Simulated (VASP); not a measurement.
# TiMo (Fm-3m) in VASP: a series of runs

The runs below take TiMo through single point, relaxation of cell and atoms, with PBE.

Program: VASP 6.6.1. These are calculated values, not measurements. Logs are shortened: lines on timing, memory, paths and dates and some standing lists are left out, and cuts for length are marked.

### Step 1. The cell of the first run

Symmetry: Fm-3m, No. 225, cubic system. Conventional cell: a = 5.312 Å, b = 5.312 Å, c = 5.312 Å, α = 90.00°, β = 90.00°, γ = 90.00°. Ti (site symmetry m-3m) has 6 Mo at 2.66 Å within 3.5 Å. Within 3.5 Å of Mo (site symmetry m-3m) lie 6 Ti at 2.66 Å.

The cell was generated, and may not be a known phase.

### Step 2. Single point, PBE

INCAR reads:

```
  ALGO = Normal
  EDIFF = 1E-6
  ENCUT = 500
  GGA = PE
  GGA_COMPAT = False
  ISIF = 2
  ISMEAR = 0
  LASPH = True
  LCHARG = False
  LREAL = False
  LWAVE = False
  NBANDS = 20
  NELM = 120
  PREC = Accurate
  SIGMA = 0.1
```

KPOINTS reads:

```
k-points
0
Gamma
  6 6 6
```

POSCAR reads:

```
TiMo
1.0
    0.0000000000      2.6558235200      2.6558235200
    2.6558235200      0.0000000000      2.6558235200
    2.6558235200      2.6558235200      0.0000000000
Ti Mo
1 1
Direct
    0.5000000000      0.5000000000      0.5000000000
    0.0000000000      0.0000000000      0.0000000000
```

Potentials or basis: VASP PAW PBE potentials, release 64 (Ti_sv, Mo_sv).

Launch:

```console
> cat potpaw_PBE.64/Ti_sv/POTCAR potpaw_PBE.64/Mo_sv/POTCAR > POTCAR
> mpirun -np 1 vasp_std > vasp.out
```

OUTCAR:

```text
EDIFF = 1E-6
   ENCUT = 500
   GGA = PE
   ISIF = 2
   ISMEAR = 0
   LASPH = True
   LREAL = False
   NELM = 120
   PREC = Accurate

 ion  position               nearest neighbor table
   1  0.500  0.500  0.500-   2 2.66   2 2.66   2 2.66   2 2.66   2 2.66   2 2.66
   2  0.000  0.000  0.000-   1 2.66   1 2.66   1 2.66   1 2.66   1 2.66   1 2.66

  LATTYP: Found a face centered cubic cell.
 ALAT       =     5.3116470400

  Lattice vectors:

 A1 = (   0.0000000000,   2.6558235200,   2.6558235200)
 A2 = (   2.6558235200,   0.0000000000,   2.6558235200)
 A3 = (   2.6558235200,   2.6558235200,   0.0000000000)

Analysis of symmetry for initial positions (statically):
=====================================================================
 Subroutine PRICEL returns:
 Original cell was already a primitive cell.

 Routine SETGRP: Setting up the symmetry group for a
 face centered cubic supercell.

 Subroutine GETGRP returns: Found 48 space group operations
 (whereof 48 operations were pure point group operations)
 out of a pool of 48 trial point group operations.

The static configuration has the point symmetry O_h .

Analysis of symmetry for dynamics (positions and initial velocities):
=====================================================================
 Subroutine PRICEL returns:
 Original cell was already a primitive cell.

 Routine SETGRP: Setting up the symmetry group for a
 face centered cubic supercell.

 Subroutine GETGRP returns: Found 48 space group operations
 (whereof 48 operations were pure point group operations)
 out of a pool of 48 trial point group operations.

The dynamic configuration has the point symmetry O_h .

 Subroutine INISYM returns: Found 48 space group operations
 (whereof 48 operations are pure point group operations),
 and found     1 'primitive' translations

----------------------------------------------------------------------------------------

                                     Primitive cell

  volume of cell :      37.4652

  direct lattice vectors                    reciprocal lattice vectors
     0.000000000  2.655823520  2.655823520    -0.188265521  0.188265521  0.188265521
     2.655823520  0.000000000  2.655823520     0.188265521 -0.188265521  0.188265521
     2.655823520  2.655823520  0.000000000     0.188265521  0.188265521 -0.188265521

  length of vectors
     3.755901641  3.755901641  3.755901641     0.326085449  0.326085449  0.326085449

[... 67 lines left out ...]
   LSORBIT =      F    spin-orbit coupling
   LASPH  =      T    aspherical Exc in radial PAW
   ENCUT  =  500.0 eV  36.75 Ry    6.06 a.u.   6.85  6.85  6.85*2*pi/ulx,y,z
   NELM   =    120;   NELMIN=  2; NELMDL= -5     # of ELM steps
   EDIFF  = 0.1E-05   stopping-criterion for ELM
   LREAL  =      F    real-space projection
   EDIFFG = 0.1E-04   stopping-criterion for IOM
   NSW    =      0    number of steps for IOM
   IBRION =     -1    ionic relax: 0-MD 1-quasi-New 2-CG
   NFREE  =      0    steps in history (QN), initial steepest desc. (CG)
   ISIF   =      2    stress and relaxation
   ISYM   =      2    0-nonsym 1-usesym 2-fastsym
   POTIM  = 0.5000    time-step for ionic-motion
   TEBEG  =    0.0;   TEEND  =   0.0 temperature during run
   PSTRESS=    0.0 pullay stress
   NELECT =      26.0000    total number of electrons
   NUPDOWN=      -1.0000    fix difference up-down
   EMIN   =  10.00;   EMAX   =-10.00  energy-range for DOS
   EFERMI =   0.00;   METHOD = LEGACY
   ISMEAR =     0;   SIGMA  =   0.10  broadening in eV -4-tet -1-fermi 0-gaus
   EFERMI_NEDOS =   21; number of points for ismear=-14 and -15
   IALGO  =     38    algorithm
   IMIX   =      4    mixing-type and parameters
     AMIX     =   0.40;   BMIX     =  1.00
     AMIX_MAG =   1.60;   BMIX_MAG =  1.00
  volume/ion in A,a.u.               =      18.73       126.41
  Fermi-wavevector in a.u.,A,eV,Ry     =   1.449406  2.738980 28.582818  2.100778
  Thomas-Fermi vector in A             =   2.567136
   LORBIT       =      0    0 simple, 1 ext, 2 COOP (PROOUT), +10 PAW based schemes
   GGA     = PE    functional components
   LHFCALC =     F    Hartree Fock is set to
   AEXX    =    0.0000 exact exchange contribution
   IVDW    =     0    specifies the selected vdW correction
   LEPSILON=     F    determine dielectric tensor
   LRPA    =     F    only Hartree local field effects (RPA)
 non-spin polarized calculation
 Gauss-broadening in eV      SIGMA  =   0.10
  energy-cutoff  :      500.00
  volume of cell :       37.47
 maximum number of plane-waves:       962
   NGX = 13   NGY = 13   NGZ = 13

 number of electron      25.9999996 magnetization

 Free energy of the ion-electron system (eV)
  ---------------------------------------------------
  ext. energy  EPLUGINS =         0.00000000
  ---------------------------------------------------
  free energy    TOTEN  =       -17.06197192 eV

  energy without entropy =      -17.04191037  energy(sigma->0) =      -17.05194115

 E-fermi :   8.4559     XC(G=0): -11.6522

 val. band max:        8.2245481802   @ k =  -0.3333   0.1667   0.0000
 cond. band min:       8.4669520441   @ k =   0.5000   0.5000   0.0000
 fundamental gap:      0.2424038640
 Fermi energy:         8.4559030480

 k-point     1 :       0.0000    0.0000    0.0000
  band No.  band energies     occupation
      1     -51.9886      2.00000
      2     -48.2348      2.00000
      3     -26.1515      2.00000
      4     -26.1515      2.00000
      5     -26.1515      2.00000
      6     -24.4129      2.00000
[... 357 lines left out ...]
     19      11.8083      0.00000
     20      12.9538      0.00000

------------------------ aborting loop because EDIFF is reached ----------------------------------------

  FORCE on cell =-STRESS in cart. coord.  units (eV):
  Direction    XX          YY          ZZ          XY          YZ          ZX
  --------------------------------------------------------------------------------------
  -------------------------------------------------------------------------------------
  Total       -1.8491300     -1.8491300     -1.8491300      0.0000000      0.0000000      0.0000000
  in kB      -79.0770400    -79.0770400    -79.0770400      0.0000000      0.0000000      0.0000000
  external PRESSURE =     -79.0770400 kB  Pullay stress =       0.0000000 kB

 VOLUME and BASIS-vectors are now :
 -----------------------------------------------------------------------------
  energy-cutoff  :      500.00
  volume of cell :       37.47
      direct lattice vectors                 reciprocal lattice vectors
     0.000000000  2.655823520  2.655823520    -0.188265521  0.188265521  0.188265521
     2.655823520  0.000000000  2.655823520     0.188265521 -0.188265521  0.188265521
     2.655823520  2.655823520  0.000000000     0.188265521  0.188265521 -0.188265521

 POSITION                                       TOTAL-FORCE (eV/Angst)
 -----------------------------------------------------------------------------------
      2.65582      2.65582      2.65582        -0.000000      0.000000     -0.000000
      0.00000      0.00000      0.00000         0.000000      0.000000      0.000000
 -----------------------------------------------------------------------------------
    total drift:                                0.000000      0.000000      0.000000

  FREE ENERGIE OF THE ION-ELECTRON SYSTEM (eV)
  ---------------------------------------------------
  free  energy   TOTEN  =       -17.0619719221 eV

  energy  without entropy=      -17.0419103688  energy(sigma->0) =      -17.05194115
```

OSZICAR:

```text
N       E                     dE             d eps       ncg     rms          rms(c)
DAV:   1     0.284776110678E+03    0.28478E+03   -0.13641E+04   640   0.145E+03
DAV:   2     0.194381609859E+01   -0.28283E+03   -0.27508E+03   684   0.430E+02
DAV:   3    -0.177186896148E+02   -0.19663E+02   -0.18771E+02  1140   0.969E+01
DAV:   4    -0.185245233321E+02   -0.80583E+00   -0.80404E+00   716   0.157E+01
DAV:   5    -0.185488582532E+02   -0.24335E-01   -0.24331E-01   880   0.229E+00    0.115E+01
DAV:   6    -0.180280224586E+02    0.52084E+00   -0.13266E+01   700   0.288E+01    0.991E+00
DAV:   7    -0.171732089587E+02    0.85481E+00   -0.81737E+00   720   0.300E+01    0.363E+00
DAV:   8    -0.170505557922E+02    0.12265E+00   -0.70641E-01   688   0.734E+00    0.138E+00
DAV:   9    -0.170607831094E+02   -0.10227E-01   -0.59198E-02   708   0.197E+00    0.295E-01
DAV:  10    -0.170619181842E+02   -0.11351E-02   -0.31008E-03   820   0.378E-01    0.186E-01
DAV:  11    -0.170620019385E+02   -0.83754E-04   -0.43717E-04   668   0.166E-01    0.664E-02
DAV:  12    -0.170619693006E+02    0.32638E-04   -0.88665E-05   724   0.747E-02    0.139E-02
DAV:  13    -0.170619710169E+02   -0.17163E-05   -0.50681E-06   752   0.176E-02    0.765E-03
DAV:  14    -0.170619719221E+02   -0.90520E-06   -0.12214E-06   444   0.702E-03
   1 F= -.17061972E+02 E0= -.17051941E+02  d E =-.200616E-01
```

Wall time 10 s (1 thread of Intel Xeon 8481C, shared host); peak memory 0.15 GiB.

Results:

```yaml
Free_energy: -17.0620 eV
Pressure: -7.9 GPa
Band_gap_on_the_k_mesh: zero (bands 13 and 14 overlap by 2.72 eV)
```

Caveat: the cell stands under tension.

### Step 3. Relaxation of cell and atoms, PBE

This run uses another cell than the first one, of 17.44 Å³/atom.

INCAR reads:

```
ALGO = Normal
EDIFF = 1E-7
EDIFFG = -0.01
ENCUT = 500
GGA = PE
GGA_COMPAT = F
IBRION = 2
ISIF = 3
ISMEAR = 0
LASPH = T
LCHARG = F
LREAL = F
LWAVE = F
NELM = 120
NELMIN = 4
NSW = 100
PREC = Accurate
SIGMA = 0.1
```

KPOINTS reads:

```
k-points
0
Gamma
  18 18 18
```

POSCAR reads:

```
TiMo
1.0
    0.0000000000      2.5934012322      2.5934012322
    2.5934012322      0.0000000000      2.5934012322
    2.5934012322      2.5934012322      0.0000000000
Ti Mo
1 1
Direct
    0.5000000000      0.5000000000      0.5000000000
    0.0000000000      0.0000000000      0.0000000000
```

Potentials or basis: VASP PAW PBE potentials, release 64 (Ti_sv, Mo_sv).

Launch:

```console
> cat potpaw_PBE.64/Ti_sv/POTCAR potpaw_PBE.64/Mo_sv/POTCAR > POTCAR
> mpirun -np 1 vasp_std > vasp.out
```

Wall time 3.8 min (1 thread of Intel Xeon (Emerald Rapids), shared host); peak memory 0.26 GiB.

Results (log left out):

```yaml
Free_energy: -17.1200 eV
Relaxed_volume: 17.48 Å³/atom
Relaxed_cell: a = 3.670 Å, b = 3.670 Å, c = 3.670 Å, α = 60.00°, β = 60.00°, γ = 60.00°
Space_group_after_relaxing_to_0.1_Å: Fm-3m (No. 225)
Energy_gained_by_relaxing: 0.0 meV/atom
Ionic_steps: 3
Pressure_after_relaxing: 0.0 GPa
Band_gap_on_the_k_mesh: zero (bands 13 and 14 overlap by 3.02 eV)
```

Final structure:
```
Ti Mo
1.0
     0.00000    2.59535    2.59535
     2.59535    0.00000    2.59535
     2.59535    2.59535    0.00000
Ti Mo
1 1
Direct
  0.50000 0.50000 0.50000
  0.00000 0.00000 0.00000
```

Levels at points of the mesh, in eV from the Fermi level:
```tsv
k point	band 10	band 11	band 12	band 13	band 14	band 15	band 16	band 17
(0.00, 0.00, 0.00)	-2.60	-2.60	-2.39	-2.39	-2.39	4.11	4.11	4.11
(0.50, 0.00, 0.00)	-2.04	-0.73	-0.73	0.63	0.63	1.03	1.03	1.87
(0.50, 0.50, 0.00)	-2.71	-1.76	-0.76	0.15	1.36	1.36	2.31	2.31
```

### Step 4. Single point, PBE

This run uses another cell than the first one, of 17.44 Å³/atom.

INCAR reads:

```
ALGO = Normal ; EDIFF = 1E-6
ENCUT = 500 ; GGA = PE
GGA_COMPAT = F ; ISIF = 2
ISMEAR = 0 ; LASPH = T
LCHARG = F ; LREAL = F
LWAVE = F ; NBANDS = 20
NELM = 120 ; PREC = Accurate
SIGMA = 0.1
```

KPOINTS reads:

```
k-points
0
Gamma
  6 6 6
```

POSCAR is that of step 3.

Potentials or basis: VASP PAW PBE potentials, release 64 (Ti_sv, Mo_sv).

Launch:

```console
> cat potpaw_PBE.64/Ti_sv/POTCAR potpaw_PBE.64/Mo_sv/POTCAR > POTCAR
> mpirun -np 1 vasp_std > vasp.out
```

OUTCAR:

```text
EDIFF = 1E-6
   ENCUT = 500
   GGA = PE
   ISIF = 2
   ISMEAR = 0
   LASPH = T
   LREAL = F
   NELM = 120
   PREC = Accurate

 ion  position               nearest neighbor table
   1  0.500  0.500  0.500-   2 2.59   2 2.59   2 2.59   2 2.59   2 2.59   2 2.59
   2  0.000  0.000  0.000-   1 2.59   1 2.59   1 2.59   1 2.59   1 2.59   1 2.59

  LATTYP: Found a face centered cubic cell.
 ALAT       =     5.1868024644

  Lattice vectors:

[... 543 lines left out ...]

------------------------ aborting loop because EDIFF is reached ----------------------------------------

  FORCE on cell =-STRESS in cart. coord.  units (eV):
  Direction    XX          YY          ZZ          XY          YZ          ZX
  --------------------------------------------------------------------------------------
  -------------------------------------------------------------------------------------
  Total        0.0104281      0.0104281      0.0104281      0.0000000      0.0000000      0.0000000
  in kB        0.4789362      0.4789362      0.4789362      0.0000000      0.0000000      0.0000000
  external PRESSURE =       0.4789362 kB  Pullay stress =       0.0000000 kB

 VOLUME and BASIS-vectors are now :
 -----------------------------------------------------------------------------
  energy-cutoff  :      500.00
  volume of cell :       34.89
      direct lattice vectors                 reciprocal lattice vectors
     0.000000000  2.593401232  2.593401232    -0.192797009  0.192797009  0.192797009
     2.593401232  0.000000000  2.593401232     0.192797009 -0.192797009  0.192797009
     2.593401232  2.593401232  0.000000000     0.192797009  0.192797009 -0.192797009

 POSITION                                       TOTAL-FORCE (eV/Angst)
 -----------------------------------------------------------------------------------
      2.59340      2.59340      2.59340         0.000000     -0.000000      0.000000
      0.00000      0.00000      0.00000        -0.000000      0.000000     -0.000000
 -----------------------------------------------------------------------------------
    total drift:                                0.000000      0.000000      0.000000

  FREE ENERGIE OF THE ION-ELECTRON SYSTEM (eV)
  ---------------------------------------------------
  free  energy   TOTEN  =       -17.1277248719 eV

  energy  without entropy=      -17.1114272235  energy(sigma->0) =      -17.11957605
```

stdout:

```text
POSCAR found type information on POSCAR TiMo
 POSCAR found :  2 types and       2 ions
 scaLAPACK will be used
 LDA part: xc-table for (Slater+PW92), standard interpolation
 POSCAR, INCAR and KPOINTS ok, starting setup
 FFT: planning ... GRIDC
 FFT: planning ... GRID_SOFT
 FFT: planning ... GRID
 WAVECAR not read
 entering main loop
```

It took 22 s on 1 thread of Intel Xeon (Emerald Rapids), shared host; peak memory 0.16 GiB.

Results:

```
Free energy            : -17.1277 eV
Pressure               : 0.0 GPa
Band gap on the k mesh : zero (bands 13 and 14 overlap by 3.02 eV)
```

Levels at points of the mesh, in eV from the Fermi level:
```csv
k point,band 10,band 11,band 12,band 13,band 14,band 15,band 16,band 17
"(0.00, 0.00, 0.00)",-2.70,-2.70,-2.49,-2.49,-2.49,4.03,4.03,4.03
"(0.50, 0.00, 0.00)",-2.14,-0.82,-0.82,0.53,0.53,0.95,0.95,1.78
"(0.50, 0.50, 0.00)",-2.80,-1.85,-0.86,0.06,1.28,1.28,2.22,2.22
```

### Step 5. Overview

| task | cell | k mesh | gap on the mesh (eV) | pressure (GPa) |
| --- | --- | --- | --- | --- |
| single point | a = 3.756 Å, angles 60.0°, 2 atoms | 6 × 6 × 6 | none | -7.9 |
| relaxation of cell and atoms | relaxed from a = 3.668 Å, angles 60.0°, 2 atoms | 18 × 18 × 18 | none | 0.0 |
| single point | a = 3.668 Å, angles 60.0°, 2 atoms | 6 × 6 × 6 | none | 0.0 |

Alike in all rows: level PBE; potentials or basis VASP PAW PBE potentials, release 64 (Ti_sv, Mo_sv); no spin polarisation; cutoff (eV) 500; smearing gaussian 0.1 eV.

Caveats: the cell stands under tension (at least some runs).

Total energies depend on the potentials used, so only differences within one code and one set of settings carry meaning.

The gap in the log of VASP goes by the Fermi energy; the results here count the filled bands.